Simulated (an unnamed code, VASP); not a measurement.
# Bi2S2O in two plane-wave programs

One calculation is typed for both programs; each brings its own data sets and cutoff. How far apart do they land? The cell is taken from a series of VASP runs on this material, whose earlier steps may have relaxed, scaled or displaced it; both programs get it as it stands. Other levels of theory on this material are compared in a session of their own.

Program: the unnamed code. Level of theory: plane waves, with VASP 6.6.1 beside it; band structure at LDA, spin-orbit coupling. Results are calculated unless marked as measured.

## 1. The starting structure

Symmetry: P4/nmm, No. 129, tetragonal system. Conventional cell: a = 3.961 Å, b = 3.961 Å, c = 13.802 Å, α = 90.00°, β = 90.00°, γ = 90.00°. Bi has 4 O at 2.34 Å and 4 S at 3.10 Å nearest. Nearest to Bi lie 5 S at 2.51 to 2.82 Å. S has 5 Bi at 2.51 to 3.10 Å nearest. S has 4 Bi at 2.82 Å nearest. O has 4 Bi at 2.34 Å nearest. Farther neighbours and most contacts between anions are not listed.

Structure file:

```cif
data_structure
_symmetry_space_group_name_H-M 'P4/nmm:1'
_symmetry_Int_Tables_number 129
_cell_length_a 3.9609
_cell_length_b 3.9609
_cell_length_c 13.8024
_cell_angle_alpha 90.000
_cell_angle_beta 90.000
_cell_angle_gamma 90.000
_cell_volume 216.54
loop_
_atom_site_label
_atom_site_type_symbol
_atom_site_symmetry_multiplicity
_atom_site_Wyckoff_symbol
_atom_site_fract_x
_atom_site_fract_y
_atom_site_fract_z
_atom_site_occupancy
Bi1 Bi 2 c 0.00000 0.50000 0.41010 1
Bi2 Bi 2 c 0.50000 0.00000 0.13220 1
S1 S 2 c 0.50000 0.00000 0.31413 1
S2 S 2 c 0.00000 0.50000 0.10583 1
O1 O 2 b 0.50000 0.50000 0.50000 1
```

## 2. The unnamed code: band structure, LDA, spin-orbit coupling

The unnamed code runs on its fully relativistic PAW (standard-fr) files.

Levels along a path test the potential and the projectors away from the mesh points.

input.yaml

```yaml
crystal:
  lattice:
    - [3.9609, 0.0, 0.0]
    - [0.0, 3.9609, 0.0]
    - [0.0, 0.0, 13.8024]
  atoms:
    - { symbol: Bi, position: [0.0, 0.5, 0.4101039799] }
    - { symbol: Bi, position: [0.5, 0.0, 0.5898960201] }
    - { symbol: Bi, position: [0.5, 0.0, 0.1322011462] }
    - { symbol: Bi, position: [0.0, 0.5, 0.8677988538] }
    - { symbol: S, position: [0.5, 0.0, 0.314131114] }
    - { symbol: S, position: [0.0, 0.5, 0.685868886] }
    - { symbol: S, position: [0.0, 0.5, 0.1058288057] }
    - { symbol: S, position: [0.5, 0.0, 0.8941711943] }
    - { symbol: O, position: [0.5, 0.5, 0.5] }
    - { symbol: O, position: [0.0, 0.0, 0.5] }
hamiltonian:
  xc: lda
  pseudopotentials: { kind: paw_fr }
magnetization:
  noncollinear: true
  spin_orbit: true
kpoints:
  mp_grid: { grid: [6, 6, 2] }
  band_path:
    path:
      - [0.0, 0.0, 0.0]
      - [0.0, 0.14286, 0.0]
      - [0.0, 0.28571, 0.0]
      - [0.0, 0.42857, 0.0]
      - [0.0, 0.5, 0.0]
      - [0.07143, 0.5, 0.0]
      - [0.28571, 0.5, 0.0]
      - [0.42857, 0.5, 0.0]
      - [0.42857, 0.42857, 0.0]
      - [0.28571, 0.28571, 0.0]
      - [0.07143, 0.07143, 0.0]
      - [0.0, 0.0, 0.0]
      - [0.0, 0.0, 0.14286]
      - [0.0, 0.0, 0.35714]
      - [0.0, 0.0, 0.5]
      - [0.0, 0.14286, 0.5]
      - [0.0, 0.28571, 0.5]
      - [0.0, 0.5, 0.5]
      - [0.07143, 0.5, 0.5]
      - [0.28571, 0.5, 0.5]
      - [0.42857, 0.5, 0.5]
      - [0.5, 0.5, 0.5]
      - [0.28571, 0.28571, 0.5]
      - [0.14286, 0.14286, 0.5]
      - [0.0, 0.5, 0.0]
      - [0.0, 0.5, 0.14286]
      - [0.0, 0.5, 0.35714]
      - [0.0, 0.5, 0.5]
      - [0.5, 0.5, 0.14286]
      - [0.5, 0.5, 0.28571]
      - [0.5, 0.5, 0.5]
    npoints: 1
scf:
  occupations: { method: gaussian, width: 0.03 }
  n_extra_bands: 22
output:
  forces: true
  stress: true
  eigenvalues: true
  write_density: true
  write_potential: true
  elf: true
  volumetric_format: npy
```

The run is started by

```
> dft run input.yaml --threads 4 --pin off --max-ram 9216MiB --backend cpu --events-out ev --progress --plain --runs-dir out
```

Numbers of over 12 decimals in the logs are rounded to 6 here.

Log:

```text
scf.n_extra_bands = 22 over 96 filled bands (N_el = 96.0): the run solves 118 bands
Engine: dft, aarch64-unknown-linux-gnu
Pseudopotentials: kind: paw_fr
Pseudopotential: Bi, paw_fr, valence charge 15, recommended cutoff 420 eV (normal), Bi.paw#standard-fr
Pseudopotential: S, paw_fr, valence charge 6, recommended cutoff 420 eV (normal), S.paw#standard-fr
Pseudopotential: O, paw_fr, valence charge 6, recommended cutoff 420 eV (normal), O.paw#standard-fr
Functional definition: SPW92
  exchange = slater_x
  correlation = pw_c
non-collinear run that drives no moment, with spin-orbit: no starting moment large enough to seed its density (crystal.atoms[].spin), no starting occupations that ask for one, no magnetisation constraint and no magnetic field, so the semilocal B_xc is pinned to zero
Crystal: 10 atoms, lattice volume = 216.542 Å³
Basis set: ecut = 420 eV, 4255 PW (Γ)
Bands: 118, of which v1, the nominal top of the filled ones, is band 96 counted from 1 (95 counted from 0)
Symmetry: 16 space group operations + 16 with time reversal
Magnetic group: BNS 129.412 (UNI 1072), of the structure as read, at distance tolerance 6.0e-5 Å
k-points: 20 of 72
Projection manifold: j_resolved (fully-relativistic pseudo-atomic orbitals)
Non-local potential: Bi, projectors of the file, l = 0: 2, l = 1: 4, l = 2: 4, l = 3: 4
Non-local potential: S, projectors of the file, l = 0: 2, l = 1: 4, l = 2: 4
Non-local potential: O, projectors of the file, l = 0: 2, l = 1: 4, l = 2: 2
PAW form: soft (Blöchl's): semilocal exchange-correlation on the pseudo side does not see the compensation charge
PAW frozen core: Bi, regenerated for the run's functional, and the local potential with it (the file was generated under x = pbe(κ = 0.804, μ = 0.219515), c = pbe(β = 0.066725))
PAW frozen core: S, regenerated for the run's functional, and the local potential with it (the file was generated under x = pbe(κ = 0.804, μ = 0.219515), c = pbe(β = 0.066725))
PAW frozen core: O, regenerated for the run's functional, and the local potential with it (the file was generated under x = pbe(κ = 0.804, μ = 0.219515), c = pbe(β = 0.066725))
PAW one-centre angular grid: Bi, 590 points (default); XC on 64 Gauss nodes
PAW one-centre angular grid: S, 110 points (default); XC on 64 Gauss nodes
PAW one-centre angular grid: O, 110 points (default); XC on 64 Gauss nodes
Initial density: superposition of atomic densities (chi_scale 0.1, normalization cell, long waves of neutral atoms (reshape's long-wave potential 3.34 eV rms, cloud 2.53 Å wide))
Initial wavefunctions: pseudopotential atomic-orbital guess
Functional: x = slater, c = lda
SCF iter   1: F=—  HF=-53094.163584 eV  |F-HF|=—  |Δ(HF+E_count)|=         —  Δρ=4.93e-2  dr2=1.03e1  dr2_m=0.00e0 (ungated)  ethr=3.10e-3  |M|=0.00e0 ∫|m|=0.00e0 μB  |m|>n=0.0e0 m-floor=0.0e0 τ_xc=0.0e0  β_m=0.30  ⟨swp⟩=6.5  Hψ=5779  notcnv=0  defer=42
preconditioner: auto → Resta (q_TF=auto, 2.382 Å⁻¹)  ε∞=3.3  [insulator: Δε(μ)=0.269 eV  Ē_g=16.361 eV  σ=0.030 eV  W_gap=1.00  n_scr=50 (ndim 8)  ℏωp=24.7 eV  f_vac=0.000  D(μ)=0.00/eV (n_scr^D=0)  ε∞_Penn≈3.3]
spin=Noncollinear: Resta preconditioning applied to the charge; magnetization (m_x, m_y, m_z) channels mix plain (no charge-response kernel on spin).
SCF iter   2: F=—  HF=-53092.594834 eV  |F-HF|=—  |Δ(HF+E_count)|=    1.57e0  Δρ=2.14e-2  dr2=1.42e0  dr2_m=0.00e0 (ungated)  ethr=3.10e-3  |M|=0.00e0 ∫|m|=0.00e0 μB  |m|>n=0.0e0 m-floor=0.0e0 τ_xc=0.0e0  β_m=0.34  ⟨swp⟩=2.9  Hψ=1936  notcnv=0  defer=302
SCF iter   3: F=—  HF=-53092.343383 eV  |F-HF|=—  |Δ(HF+E_count)|=   2.51e-1  Δρ=1.27e-2  dr2=4.05e-1  dr2_m=0.00e0 (ungated)  ethr=1.48e-3  |M|=0.00e0 ∫|m|=0.00e0 μB  |m|>n=0.0e0 m-floor=0.0e0 τ_xc=0.0e0  β_m=0.45  ⟨swp⟩=2.0  Hψ=1424  notcnv=0  defer=316
SCF iter   4: F=—  HF=-53092.281792 eV  |F-HF|=—  |Δ(HF+E_count)|=   6.16e-2  Δρ=4.95e-3  dr2=6.18e-2  dr2_m=0.00e0 (ungated)  ethr=4.22e-4  |M|=0.00e0 ∫|m|=0.00e0 μB  |m|>n=0.0e0 m-floor=0.0e0 τ_xc=0.0e0  β_m=0.53  ⟨swp⟩=2.8  Hψ=1806  notcnv=0  defer=322
SCF iter   5: F=—  HF=-53092.278305 eV  |F-HF|=—  |Δ(HF+E_count)|=   3.49e-3  Δρ=2.05e-3  dr2=1.15e-2  dr2_m=0.00e0 (ungated)  ethr=6.44e-5  |M|=0.00e0 ∫|m|=0.00e0 μB  |m|>n=0.0e0 m-floor=0.0e0 τ_xc=0.0e0  β_m=0.56  ⟨swp⟩=2.1  Hψ=1379  notcnv=0  defer=318
SCF iter   6: F=—  HF=-53092.277652 eV  |F-HF|=—  |Δ(HF+E_count)|=   6.53e-4  Δρ=4.74e-4  dr2=4.16e-4  dr2_m=0.00e0 (ungated)  ethr=1.20e-5  |M|=0.00e0 ∫|m|=0.00e0 μB  |m|>n=0.0e0 m-floor=0.0e0 τ_xc=0.0e0  β_m=0.73  ⟨swp⟩=1.9  Hψ=1296  notcnv=0  defer=318
SCF iter   7: F=—  HF=-53092.277750 eV  |F-HF|=—  |Δ(HF+E_count)|=   9.76e-5  Δρ=1.49e-4  dr2=5.68e-5  dr2_m=0.00e0 (ungated)  ethr=4.33e-7  |M|=0.00e0 ∫|m|=0.00e0 μB  |m|>n=0.0e0 m-floor=0.0e0 τ_xc=0.0e0  β_m=0.81  ⟨swp⟩=2.2  Hψ=1602  notcnv=0  defer=318
SCF iter   8: F=—  HF=-53092.278000 eV  |F-HF|=—  |Δ(HF+E_count)|=   2.50e-4  Δρ=4.20e-5  dr2=5.32e-6  dr2_m=0.00e0 (ungated)  ethr=5.92e-8  |M|=0.00e0 ∫|m|=0.00e0 μB  |m|>n=0.0e0 m-floor=0.0e0 τ_xc=0.0e0  β_m=0.77  ⟨swp⟩=2.0  Hψ=1582  notcnv=0  defer=318
SCF iter   9: F=—  HF=-53092.278000 eV  |F-HF|=—  |Δ(HF+E_count)|=   2.56e-7  Δρ=1.01e-5  dr2=2.87e-7  dr2_m=0.00e0 (ungated)  ethr=5.54e-9  |M|=0.00e0 ∫|m|=0.00e0 μB  |m|>n=0.0e0 m-floor=0.0e0 τ_xc=0.0e0  β_m=0.85  ⟨swp⟩=2.0  Hψ=1460  notcnv=0  defer=318
SCF iter  10: F=-53092.278000 eV  HF=-53092.278000 eV  |F-HF|=1.56e-9  |Δ(HF+E_count)|=   2.69e-8  Δρ=2.38e-6  dr2=1.31e-8  dr2_m=0.00e0 (ungated)  ethr=1.04e-10  |M|=0.00e0 ∫|m|=0.00e0 μB  |m|>n=0.0e0 m-floor=0.0e0 τ_xc=0.0e0  ⟨swp⟩=16.6  Hψ=9829  notcnv=0
SCF 1 converged in 10 iterations: F = -53092.278000 eV  dr2 = 1.31e-8
  greatest PAW one-centre occupation: 0.990 electrons in one spin orbital (limit 2), on the Bi atom at site 0 (counted from 0), in its partial waves of l = 2
NSCF: frozen V_eff on 31 k-points
SCF converged after 10 iterations
Magnetization: |M| = 0.0000 μB,  M = (+0.0000, +0.0000, +0.0000) μB
Absolute magnetization: 0.0000 μB (∫|m|)
  site 0: m = (+0.0000, +0.0000, +0.0000) μB, |m| = 0.0000 μB  (R = 0.96 Å)
  site 1: m = (+0.0000, +0.0000, +0.0000) μB, |m| = 0.0000 μB  (R = 0.96 Å)
  site 2: m = (+0.0000, +0.0000, +0.0000) μB, |m| = 0.0000 μB  (R = 1.04 Å)
  site 3: m = (+0.0000, +0.0000, +0.0000) μB, |m| = 0.0000 μB  (R = 1.04 Å)
  site 4: m = (+0.0000, +0.0000, +0.0000) μB, |m| = 0.0000 μB  (R = 1.04 Å)
  site 5: m = (+0.0000, +0.0000, +0.0000) μB, |m| = 0.0000 μB  (R = 1.04 Å)
  site 6: m = (+0.0000, +0.0000, +0.0000) μB, |m| = 0.0000 μB  (R = 1.17 Å)
  site 7: m = (+0.0000, +0.0000, +0.0000) μB, |m| = 0.0000 μB  (R = 1.17 Å)
  site 8: m = (+0.0000, +0.0000, +0.0000) μB, |m| = 0.0000 μB  (R = 0.96 Å)
  site 9: m = (+0.0000, +0.0000, +0.0000) μB, |m| = 0.0000 μB  (R = 0.96 Å)
Free energy (F): -53092.278000 eV
Harris-Foulkes:  -53092.278000 eV  (|F-HF|=1.56e-9)
Internal energy: -53092.278000 eV  (E = F + TS)
E sigma→0 (E₀):  -53092.278000 eV
Fermi energy:    8.633006 eV
--- Per-component energies (eV) ---
  E_band       = -419.017056
  E_kinetic    = 1985.556182
  E_local      = -8742.615402  (includes V_loc(G=0)·N_el)
  E_nonlocal   = 2488.792159
  E_hartree    = 3112.199684
  E_xc         = -1135.754614
  E_vxc        = -1119.302664  (∫ρ·V_xc dr)
  E_paw        = -44141.952792  (= ΣΔE_a)
  E_vpaw       = -1255.844306  (= ΣTr[D̂ρ^β])
  E_aug_tail   = 0.003111  (compensation charges beyond the density's cutoff)
  E_ewald      = -6659.417436
  E_core_change = 0.911108  (= ΣΔE_core)
  E_smearing   = -0.000000  (= −TS)
  E_closure    = 0.000000  (closes the sum)
  Σ components = -53092.278000   (vs F -53092.278000, Δ=0.00e0)
--- Forces (eV/Å), atoms counted from 1 ---
  atom   1  Bi     0.00000000     0.00000000    -0.07717439
  atom   2  Bi     0.00000000     0.00000000     0.07717439
  atom   3  Bi    -0.00000000     0.00000000    -0.04011271
  atom   4  Bi     0.00000000     0.00000000     0.04011271
  atom   5  S     -0.00000000     0.00000000     0.07872968
  atom   6  S      0.00000000     0.00000000    -0.07872968
  atom   7  S     -0.00000000     0.00000000     0.04541249
  atom   8  S      0.00000000     0.00000000    -0.04541249
  atom   9  O      0.00000000     0.00000000    -0.00000000
  atom  10  O      0.00000000     0.00000000     0.00000000
  max |Σ_I F_I| component: 2.78e-17 eV/Å
--- Stress (GPa, compression-positive) ---
       -3.017557      -0.000000       0.000000
       -0.000000      -3.017557       0.000000
        0.000000       0.000000      -1.391436
  P = ⅓ Tr σ = -2.4755 GPa (-24.755 kbar)
--- Band table (eV; the first three rows and the last of 20) ---
  k-point 0: bands = [... 92 lower, 7.5296, 7.5296, 7.6068, 7.6068, 9.4116, 9.4116, 10.0244, 10.0244, ... 18 higher]
  k-point 1: bands = [... 92 lower, 7.5566, 7.5566, 7.6284, 7.6284, 9.5121, 9.5121, 10.1120, 10.1120, ... 18 higher]
  k-point 2: bands = [... 92 lower, 7.5962, 7.5962, 7.6624, 7.6624, 10.1979, 10.1979, 10.4088, 10.4088, ... 18 higher]
  k-point 19: bands = [... 92 lower, 7.4267, 7.4267, 7.4267, 7.4267, 11.1347, 11.1347, 11.1347, 11.1347, ... 18 higher]
```

Wall time 1.8 min (4 threads of Arm Neoverse V1, shared host); peak memory 2.3 GiB; 6.9 min of CPU time.

(Part 1 of 2 ends here.)

[Lines on the potential files, build, host, timing and source positions are cut from VASP's logs without a mark.]

[Logs are printed without paths, hosts, clocks, repeated set-up lines and the standing remarks that a program may print on its own settings, such as how far it seeks lower states.]

[Hosts, paths, dates, database ids (printed as entryN), source tags and the programs' standing remarks are cut or masked in the printed files.]
